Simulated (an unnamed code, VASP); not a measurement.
# BaZnTeSe: VASP beside the unnamed code

Aim: how closely do two programs agree when they are given the same cell, functional and k mesh? The cell is invented: As first built, before any earlier steps moved the atoms: it takes the ZnCdTeSe structure with some of its atoms replaced by other elements, volume scaled by an estimate. It may not be a known or stable phase. The cell is a member of a volume series, scaled by 0.96 from a relaxed one, so a pressure remains.

Main program and level: unnamed code; plane waves, with VASP 6.6.1 beside it; single point at PBEsol.

**1. The structure**

It takes space group P3m1 (No. 156, trigonal). The conventional cell has a = 4.329 Å, b = 4.329 Å, c = 8.302 Å, α = 90.00°, β = 90.00°, γ = 120.00°. Ba has 3 Te at 3.15 Å and 1 Se at 3.15 Å nearest. Te has 1 Zn at 2.58 Å and 3 Ba at 3.15 Å nearest. Nearest to Se lie 3 Zn at 2.58 Å and 1 Ba at 3.15 Å. Zn has 1 Te at 2.58 Å and 3 Se at 2.58 Å nearest. As first built, before any earlier steps moved the atoms: sites of the ZnCdTeSe structure (space group 8) filled with other elements, volume scaled by an estimate. Farther neighbours and most contacts between anions are not listed.

**2. VASP: single point, PBEsol**

A single point gives forces, pressure and levels at one fixed geometry, so differences don't come from the geometry; what else differs is listed under the comparison.

Lines of VASP's logs that name or quote its potential files are left out.

File INCAR:

```
SYSTEM = BaZnTeSe
PREC = Accurate
ENCUT = 400
EDIFF = 1E-06
NELM = 100
ISMEAR = 0
SIGMA = 0.05
LREAL = .FALSE.
ALGO = Normal
GGA = PS
NBANDS = 23
LORBIT = 11
LWAVE = .FALSE.
LCHARG = .FALSE.
KPAR = 2
ISIF = 2
```

File POSCAR:

```
BaZnTeSe
1.0
    4.3286493279      0.0000000000      0.0000000000
   -2.1643246640      3.7487202829      0.0000000000
    0.0000000000      0.0000000000      8.3023823864
Ba Te Se Zn
1 1 1 1
Direct
    0.3333333330      0.6666666670      0.5361659259
    0.6666666670      0.3333333330      0.3050272947
    0.3333333330      0.6666666670      0.9161285621
    0.6666666670      0.3333333330      0.9946772173
```

File KPOINTS:

```
Automatic mesh
0
Gamma
6 6 3
0 0 0
```

PAW data sets: Ba_sv, Te, Se and Zn (PBE family, release 64).

Command:

```console
mpirun -np 2 vasp_std
```

Numbers of over 12 decimals in the logs are rounded to 6 here.

Log:

```text
[banner, memory and clock lines left out]
running    2 mpi-ranks, on    1 nodes
 distrk:  each k-point on    1 cores,    2 groups
 distr:  one band on    1 cores,    1 groups

 POSCAR found type information on POSCAR BaTeSeZn
 POSCAR found :  4 types and       4 ions
|                                                                             |
|               ----> ADVICE to this user running VASP <----                  |
|                                                                             |
|     You enforced a specific xc type in the INCAR file but a different       |
|     [... a line on the potential file left out ...]
|     I HOPE YOU KNOW WHAT YOU ARE DOING!                                     |
|                                                                             |

 LDA part: xc-table for (Slater+PW92), standard interpolation
 POSCAR, INCAR and KPOINTS ok, starting setup
 FFT: planning ... GRIDC
 FFT: planning ... GRID_SOFT
 FFT: planning ... GRID
 WAVECAR not read
 entering main loop
       N       E                     dE             d eps       ncg     rms          rms(c)
DAV:   1     0.209734997331E+03    0.20973E+03   -0.12571E+04   782   0.113E+03
DAV:   2     0.486926901270E+01   -0.20487E+03   -0.19591E+03   903   0.262E+02
DAV:   3    -0.145096588557E+02   -0.19379E+02   -0.19262E+02  1142   0.876E+01
DAV:   4    -0.151282474936E+02   -0.61859E+00   -0.61781E+00  1177   0.131E+01
DAV:   5    -0.151378675722E+02   -0.96201E-02   -0.96195E-02  1037   0.137E+00    0.671E+00
DAV:   6    -0.141943163878E+02    0.94355E+00   -0.20432E+00  1137   0.327E+01    0.444E+00
DAV:   7    -0.140477068153E+02    0.14661E+00   -0.12023E+00   992   0.644E+00    0.200E+00
DAV:   8    -0.140417935961E+02    0.59132E-02   -0.10232E-01  1006   0.196E+00    0.943E-01
DAV:   9    -0.140424085299E+02   -0.61493E-03   -0.15107E-02   999   0.726E-01    0.506E-01
DAV:  10    -0.140429684633E+02   -0.55993E-03   -0.37888E-03   887   0.324E-01    0.154E-01
DAV:  11    -0.140432625140E+02   -0.29405E-03   -0.50630E-04   985   0.127E-01    0.623E-02
DAV:  12    -0.140434191278E+02   -0.15661E-03   -0.21885E-04   932   0.894E-02    0.248E-02
DAV:  13    -0.140434663605E+02   -0.47233E-04   -0.78100E-05   936   0.473E-02    0.115E-02
DAV:  14    -0.140434701556E+02   -0.37951E-05   -0.10422E-05   996   0.188E-02    0.690E-03
DAV:  15    -0.140434709221E+02   -0.76652E-06   -0.13610E-06   741   0.837E-03
   1 F= -.14043471E+02 E0= -.14042913E+02  d E =-.111499E-02
```

OUTCAR, selected parts (step 2):

```text
ion  position               nearest neighbor table
   1  0.333  0.667  0.536-   2 3.15   2 3.15   2 3.15   3 3.15
   2  0.667  0.333  0.305-   4 2.58   1 3.15   1 3.15   1 3.15
   3  0.333  0.667  0.916-   4 2.58   4 2.58   4 2.58   1 3.15
   4  0.667  0.333  0.995-   2 2.58   3 2.58   3 2.58   3 2.58

  LATTYP: Found a hexagonal cell.
 ALAT       =     4.3286493279
 C/A-ratio  =     1.9180076180

 Subroutine GETGRP returns: Found  6 space group operations
 (whereof  6 operations were pure point group operations)

The static configuration has the point symmetry C_3v.

 Found     17 irreducible k-points:

   k-points           NKPTS =     17   k-points in BZ     NKDIM =     17   number of bands    NBANDS=     23

   dimension x,y,z NGX =    28 NGY =   28 NGZ =   54
   dimension x,y,z NGXF=    56 NGYF=   56 NGZF=  108

   ENCUT  =  400.0 eV  29.40 Ry    5.42 a.u.   7.06  7.06 13.54*2*pi/ulx,y,z

   NELECT =      34.0000    total number of electrons

 k-points in reciprocal lattice and weights: Automatic mesh
   0.00000000  0.00000000  0.00000000       0.009
   0.16666667  0.00000000  0.00000000       0.056
   0.33333333  0.00000000  0.00000000       0.056
   0.50000000  0.00000000  0.00000000       0.028
   0.16666667  0.16666667  0.00000000       0.056
   0.33333333  0.16666667  0.00000000       0.111
   0.33333333  0.33333333  0.00000000       0.019
   0.00000000  0.00000000  0.33333333       0.019
   0.16666667  0.00000000  0.33333333       0.056
[...]
-0.16666667  0.50000000  0.33333333       0.111
   0.33333333  0.33333333  0.33333333       0.037

 average (electrostatic) potential at core
       1 -37.1387       2 -90.5340       3 -55.3933       4 -36.7323

 E-fermi :   2.0300

 k-point     1 :       0.0000    0.0000    0.0000
  band No.  band energies     occupation
    ...
     14       0.9526      2.00000
     15       1.0419      2.00000
     16       1.9039      1.99964
     17       1.9039      1.99964
     18       2.0195      1.23350
     19       5.0667      0.00000
     20       5.5510      0.00000
     21       5.5510      0.00000
     22       6.2654      0.00000
     23       7.0869      0.00000

 k-point     2 :       0.1667    0.0000    0.0000
  band No.  band energies     occupation
    ...
     13      -0.1624      2.00000
     14       0.6922      2.00000
     15       1.1044      2.00000
     16       1.2789      2.00000
     17       1.8827      1.99997
     18       3.2316      0.00000
     19       4.6786      0.00000
     20       5.2933      0.00000
     21       5.7062      0.00000
     22       6.6020      0.00000
    ...

 k-point     3 :       0.3333    0.0000    0.0000
  band No.  band energies     occupation
    ...
     13      -0.3584      2.00000
     14       0.2509      2.00000
     15       0.4708      2.00000
     16       1.0864      2.00000
     17       1.7642      2.00000
     18       3.6837      0.00000
     19       4.4445      0.00000
     20       4.8337      0.00000
     21       6.5661      0.00000
     22       6.6648      0.00000
    ...

  Total        1.0650263      1.0650263      1.7929622     -0.0000000      0.0000000     -0.0000000
  in kB       12.6658034     12.6658034     21.3227663     -0.0000000      0.0000000     -0.0000000
  external PRESSURE =      15.5514577 kB  Pullay stress =       0.0000000 kB

  energy-cutoff  :      400.00
  volume of cell :      134.72
      direct lattice vectors                 reciprocal lattice vectors
     4.328649328  0.000000000  0.000000000     0.231018945  0.133378850  0.000000000
    -2.164324664  3.748720283  0.000000000     0.000000000  0.266757700  0.000000000
     0.000000000  0.000000000  8.302382386     0.000000000  0.000000000  0.120447355

 POSITION                                       TOTAL-FORCE (eV/Angst)
 -----------------------------------------------------------------------------------
     -0.00000      2.49915      4.45145        -0.000000     -0.000000      0.181915
      2.16432      1.24957      2.53245        -0.000000     -0.000000     -0.107904
     -0.00000      2.49915      7.60605        -0.000000     -0.000000      0.016412
      2.16432      1.24957      8.25819         0.000000      0.000000     -0.090422
 -----------------------------------------------------------------------------------
    total drift:                                0.000007     -0.000004     -0.002411

  FREE ENERGIE OF THE ION-ELECTRON SYSTEM (eV)
  ---------------------------------------------------
  free  energy   TOTEN  =       -14.0434709221 eV

  energy  without entropy=      -14.0423559334  energy(sigma->0) =      -14.04291343

 total charge
# of ion       s       p       d       tot
------------------------------------------
    1        2.031   5.565   0.449   8.045
    2        1.353   2.142   0.015   3.510
    3        1.446   2.356   0.016   3.819
    4        0.521   0.365   9.772  10.659
--------------------------------------------------
tot          5.352  10.428  10.252  26.032

[... 3 further parts left out ...]
```

Harder data sets than Ba_sv exist (the GW ones), and pressures, volumes and forces can shift noticeably with them. The scan keeps the cell's shape and the fractional positions fixed.

**3. The unnamed code: single point, PBEsol**

The unnamed code runs on its default PAW (the set named soft_2) files.

The same cell, functional, mesh and smearing now go to the unnamed code, which takes its cutoff from its data sets.

File input.yaml:

```yaml
crystal:
  lattice:
    - [4.3286493279, 0.0, 0.0]
    - [-2.164324664, 3.7487202829, 0.0]
    - [0.0, 0.0, 8.3023823864]
  atoms:
    - { symbol: Ba, position: [0.333333333, 0.666666667, 0.5361659259] }
    - { symbol: Te, position: [0.666666667, 0.333333333, 0.3050272947] }
    - { symbol: Se, position: [0.333333333, 0.666666667, 0.9161285621] }
    - { symbol: Zn, position: [0.666666667, 0.333333333, 0.9946772173] }
hamiltonian:
  xc: pbesol
  pseudopotentials: { kind: paw }
kpoints:
  mp_grid: { grid: [6, 6, 3] }
scf:
  occupations: { method: gaussian, width: 0.05 }
  n_extra_bands: 5
output:
  forces: true
  stress: true
  eigenvalues: true
```

Command:

```console
dft run input.yaml --threads 2 --pin off --max-ram 4608MiB --backend cpu --events-out ev --progress --plain --runs-dir out
```

Log:

```text
scf.n_extra_bands = 5 over 27 filled bands (N_el = 54.0): the run solves 32 bands
Engine: dft, aarch64-unknown-linux-gnu
Pseudopotentials: kind: paw
Pseudopotential: Ba, paw, valence charge 10, recommended cutoff 420 eV (normal), Ba.paw
Pseudopotential: Te, paw, valence charge 16, recommended cutoff 420 eV (normal), Te.paw
Pseudopotential: Se, paw, valence charge 16, recommended cutoff 420 eV (normal), Se.paw
Pseudopotential: Zn, paw, valence charge 12, recommended cutoff 420 eV (normal), Zn.paw
Functional definition: PBEsol
  exchange = pbesol_x
  correlation = pbesol_c
Crystal: 4 atoms, lattice volume = 134.722 Å³
Basis set: ecut = 420 eV, 2649 PW (Γ), exchange–correlation on 60×60×120 points (8 copies of the dense FFT grid, shifted against one another)
Bands: 32, of which v1, the nominal top of the filled ones, is band 27 counted from 1 (26 counted from 0)
Symmetry: 6 space group operations
Space group: P3m1 (ITA 156), of the structure as read, at distance tolerance 5.1e-5 Å
k-points: 17 of 108 (time reversal used)
Non-local potential: Ba, projectors of the file, l = 0: 3, l = 1: 2, l = 2: 2, l = 3: 2
Non-local potential: Te, projectors of the file, l = 0: 2, l = 1: 2, l = 2: 2, l = 3: 2
Non-local potential: Se, projectors of the file, l = 0: 2, l = 1: 2, l = 2: 3, l = 3: 1
Non-local potential: Zn, projectors of the file, l = 0: 2, l = 1: 2, l = 2: 3, l = 3: 1
PAW form: soft (Blöchl's): semilocal exchange-correlation on the pseudo side does not see the compensation charge
PAW frozen core: Ba, regenerated for the run's functional, and the local potential with it (the file was generated under x = pbe(κ = 0.804, μ = 0.219515), c = pbe(β = 0.066725))
PAW frozen core: Te, regenerated for the run's functional, and the local potential with it (the file was generated under x = pbe(κ = 0.804, μ = 0.219515), c = pbe(β = 0.066725))
PAW frozen core: Se, regenerated for the run's functional, and the local potential with it (the file was generated under x = pbe(κ = 0.804, μ = 0.219515), c = pbe(β = 0.066725))
PAW frozen core: Zn, regenerated for the run's functional, and the local potential with it (the file was generated under x = pbe(κ = 0.804, μ = 0.219515), c = pbe(β = 0.066725))
PAW one-centre angular grid: Ba, 194 points (default); XC on 64 Gauss nodes
PAW one-centre angular grid: Te, 590 points (default); XC on 64 Gauss nodes
PAW one-centre angular grid: Se, 590 points (default); XC on 64 Gauss nodes
PAW one-centre angular grid: Zn, 590 points (default); XC on 64 Gauss nodes
Initial density: superposition of atomic densities (neutral atoms: chi_scale 0, normalization atom), corrected by the library's trained network
Initial wavefunctions: pseudopotential atomic-orbital guess
Functional: x = pbesol(κ = 0.804, μ = 0.123457), c = pbesol(β = 0.046)
SCF iter   1: F=—  HF=-21472.282091 eV  |F-HF|=—  |Δ(HF+E_count)|=         —  Δρ=3.01e-3  dr2=2.24e-2  ethr=1.77e-3  ⟨swp⟩=9.1  Hψ=2808  notcnv=0
preconditioner: auto → Resta (q_TF=auto, 2.343 Å⁻¹)  ε∞=4.5  [insulator: Δε(μ)=0.142 eV  Ē_g=9.645 eV  σ=0.050 eV  W_gap=0.93  n_scr=36 (ndim 8)  ℏωp=18.1 eV  f_vac=0.111  D(μ)=0.16/eV (n_scr^D=0)  ε∞_Penn≈4.5]
SCF iter   2: F=—  HF=-21472.276995 eV  |F-HF|=—  |Δ(HF+E_count)|=   5.10e-3  Δρ=1.31e-3  dr2=5.11e-3  ethr=4.14e-5  ⟨swp⟩=2.0  Hψ=1011  notcnv=0  defer=16
preconditioner: auto → LDOS  [insulator: Δε(μ)=0.090 eV  Ē_g=9.680 eV  σ=0.050 eV  W_gap=0.70  n_scr=36 (ndim 8)  ℏωp=18.1 eV  f_vac=0.109  D(μ)=0.52/eV (n_scr^D=2)  ε∞_Penn≈4.5  β→1.0]
SCF iter   3: F=—  HF=-21472.278051 eV  |F-HF|=—  |Δ(HF+E_count)|=   1.06e-3  Δρ=1.71e-3  dr2=2.52e-3  ethr=9.46e-6  ⟨swp⟩=2.9  Hψ=1026  notcnv=0  defer=16
SCF iter   4: F=—  HF=-21472.276797 eV  |F-HF|=—  |Δ(HF+E_count)|=   1.25e-3  Δρ=4.12e-4  dr2=2.80e-4  ethr=4.66e-6  ⟨swp⟩=2.0  Hψ=691  notcnv=0  defer=16
SCF iter   5: F=—  HF=-21472.276752 eV  |F-HF|=—  |Δ(HF+E_count)|=   4.56e-5  Δρ=1.20e-4  dr2=6.95e-5  ethr=5.18e-7  ⟨swp⟩=2.0  Hψ=859  notcnv=0  defer=16
SCF iter   6: F=—  HF=-21472.276756 eV  |F-HF|=—  |Δ(HF+E_count)|=   4.12e-6  Δρ=4.36e-5  dr2=4.53e-6  ethr=1.29e-7  ⟨swp⟩=2.1  Hψ=647  notcnv=0  defer=16
SCF iter   7: F=—  HF=-21472.276756 eV  |F-HF|=—  |Δ(HF+E_count)|=   6.17e-7  Δρ=1.44e-5  dr2=5.54e-7  ethr=8.39e-9  ⟨swp⟩=2.1  Hψ=951  notcnv=0  defer=16
SCF iter   8: F=-21472.276756 eV  HF=-21472.276756 eV  |F-HF|=1.73e-8  |Δ(HF+E_count)|=   1.22e-8  Δρ=3.54e-6  dr2=2.10e-8  ethr=1.85e-10  ⟨swp⟩=10.8  Hψ=3235  notcnv=0
SCF 1 converged in 8 iterations: F = -21472.276756 eV  dr2 = 2.10e-8
  greatest PAW one-centre occupation: 1.000 electrons in one spin orbital (limit 2), on the Se atom at site 2 (counted from 0), in its partial waves of l = 2
SCF converged after 8 iterations
Free energy (F): -21472.276756 eV
Harris-Foulkes:  -21472.276756 eV  (|F-HF|=1.73e-8)
Internal energy: -21472.275726 eV  (E = F + TS)
E sigma→0 (E₀):  -21472.276241 eV
Entropy (-TS):   -0.001030 eV (-0.258 meV/atom)
Fermi energy:    6.418371 eV
--- Per-component energies (eV) ---
  E_band       = -734.555545
  E_kinetic    = 601.933247
  E_local      = -7143.199667  (includes V_loc(G=0)·N_el)
  E_nonlocal   = -224.778322
  E_hartree    = 3510.738392
  E_xc         = -529.625094
  E_vxc        = -390.954192  (∫ρ·V_xc dr)
  E_paw        = -13386.065471  (= ΣΔE_a)
  E_vpaw       = -599.032280  (= ΣTr[D̂ρ^β])
  E_aug_tail   = -0.001160  (compensation charges beyond the density's cutoff)
  E_ewald      = -4303.609705
  E_core_change = 2.332054  (= ΣΔE_core)
  E_smearing   = -0.001030  (= −TS)
  E_closure    = -0.000000  (closes the sum)
  Σ components = -21472.276756   (vs F -21472.276756, Δ=0.00e0)
--- Forces (eV/Å), atoms counted from 1 ---
  atom   1  Ba     0.00000000     0.00000000     0.11337971
  atom   2  Te    -0.00000000    -0.00000000    -0.00673344
  atom   3  Se    -0.00000000    -0.00000000    -0.03735798
  atom   4  Zn     0.00000000     0.00000000    -0.06905113
  max |Σ_I F_I| component: 2.37e-4 eV/Å
--- Stress (GPa, compression-positive) ---
        0.994806      -0.000000       0.000000
       -0.000000       0.994806      -0.000000
        0.000000       0.000000       1.644453
  P = ⅓ Tr σ = 1.2114 GPa (12.114 kbar)
--- Band table (eV; the first three rows and the last of 17) ---
  k-point 0: bands = [... 23 lower, 5.3407, 5.4450, 6.2954, 6.2954, 6.4152, 9.3904, 9.9744, 9.9744, ... 1 higher]
  k-point 1: bands = [... 23 lower, 5.3028, 5.3028, 6.3600, 6.3600, 6.9789, 8.5762, 9.9584, 9.9584, ... 1 higher]
  k-point 2: bands = [... 23 lower, 5.0811, 5.5036, 5.6811, 6.2730, 7.6220, 9.0698, 9.6852, 10.1172, ... 1 higher]
  k-point 16: bands = [... 23 lower, 4.3945, 4.8929, 5.0356, 6.1280, 8.5800, 8.7237, 10.2077, 10.8140, ... 1 higher]
```

Run time: 5.3 s. Hardware: 2 threads of Arm Neoverse V1, shared host; peak memory 0.42 GiB; 10 s of CPU time.

In the SCF lines HF is the Harris–Foulkes energy and dr2 the Hartree energy of the density residual, in eV; the loop may stop once dr2 is under the threshold and the program's other checks hold. Hψ counts applications of the Hamiltonian.

The run ends at a pressure of 1.21 GPa, with forces up to 0.11 eV/Å.

**4. Differences**

Known differences besides the PAW data sets themselves: the data sets hold 54 valence electrons in the unnamed code (default PAW (the set named soft_2) files) and 34 in VASP; the cutoff is 420 eV in the unnamed code and 400 eV in VASP; the unnamed code makes its cores anew for this functional, VASP keeps those of its PBE data sets; VASP leaves aspherical gradient terms in its spheres out (LASPH is not set), the unnamed code keeps them. Total energies have different zeros and are not compared.

The two programs side by side:

| quantity | unnamed code | VASP | difference |
| --- | --- | --- | --- |
| pressure (GPa) | 1.21 | 1.56 | -0.34 |

Forces (eV/Å; atoms numbered as in POSCAR):

| atom | unnamed code x, y, z | VASP x, y, z |
| --- | --- | --- |
| Ba1 | 0.000, 0.000, 0.113 | 0.000, 0.000, 0.182 |
| Te2 | 0.000, 0.000, -0.007 | 0.000, 0.000, -0.108 |
| Se3 | 0.000, 0.000, -0.037 | 0.000, 0.000, 0.016 |
| Zn4 | 0.000, 0.000, -0.069 | 0.000, 0.000, -0.090 |

The forces differ by 39 meV/Å r.m.s., which is 58.6 % of the r.m.s. force of 0.07 eV/Å (both taken over all components).

**5. What moves the difference**

The difference is large enough to ask for its cause, so further runs change the set-up of one program at a time, as the table lists.

| run | r.m.s. force difference (meV/Å) |
| --- | --- |
| as above | 39 |
| cores kept as stored, as VASP does, whose cores stay as stored | 38 |
| unnamed code's larger PAW set (cutoff 800 eV) | 39 |
| norm-conserving potentials (cutoff 1170 eV) | 42 |

Wall times of the further runs, in the table's order: the unnamed code 5.2 s, the unnamed code 16 s and the unnamed code 34 s, on 2 threads of Arm Neoverse V1, shared host.

**6. The unnamed code: single point, PBEsol**

With cell and atoms fixed, the geometry can't cause a difference; cores, projectors, grids and the points listed under the comparison can. The cell compared in this pair holds 145.95 Å³, against 134.72 Å³ for the pair before.

The cell is a member of a volume series, scaled by 1.04 from a relaxed one, so a pressure remains.

input.yaml, as its differences from that of step 3:

```diff
@@ -2,5 +2,5 @@
   lattice:
-    - [4.3286493279, 0.0, 0.0]
-    - [-2.164324664, 3.7487202829, 0.0]
-    - [0.0, 0.0, 8.3023823864]
+    - [4.4456961123, 0.0, 0.0]
+    - [-2.2228480562, 3.8500857717, 0.0]
+    - [0.0, 0.0, 8.5268790105]
   atoms:
```

Log:

```text
[...]
Crystal: 4 atoms, lattice volume = 145.949 Å³
Basis set: ecut = 420 eV, 2891 PW (Γ), exchange–correlation on 60×60×120 points (8 copies of the dense FFT grid, shifted against one another)
Bands: 32, of which v1, the nominal top of the filled ones, is band 27 counted from 1 (26 counted from 0)
Symmetry: 6 space group operations
[...]
k-point 0: bands = [... 23 lower, 4.5431, 4.6527, 5.4322, 5.4889, 5.4889, 8.3320, 9.0393, 9.0393, ... 1 higher]
  k-point 1: bands = [... 23 lower, 4.5139, 4.5139, 5.5401, 5.5401, 5.9874, 7.6063, 9.0243, 9.0243, ... 1 higher]
  k-point 2: bands = [... 23 lower, 4.3192, 4.7128, 4.9043, 5.4614, 6.6142, 8.1638, 8.6944, 9.1864, ... 1 higher]
  k-point 16: bands = [... 23 lower, 3.7350, 4.1411, 4.3350, 5.2486, 7.7064, 7.8497, 9.3485, 9.5779, ... 1 higher]
[key lines of the parts left out:]
SCF converged after 8 iterations
Free energy (F): -21472.259885 eV
Fermi energy:    5.583012 eV
P = ⅓ Tr σ = -1.5104 GPa (-15.104 kbar)
```

It took 5.6 s on 2 threads; peak memory 0.43 GiB.

The run ends at a pressure of -1.51 GPa, with forces up to 0.22 eV/Å.

[end of part 1 of 2]

[Lines on the potential files, build, host, timing and source positions are cut from VASP's logs without a mark.]

[Logs are printed without paths, hosts, clocks, repeated set-up lines and the standing remarks that a program may print on its own settings, such as how far it seeks lower states.]

[Hosts, paths, dates, database ids (printed as entryN), source tags and the programs' standing remarks are cut or masked in the printed files.]
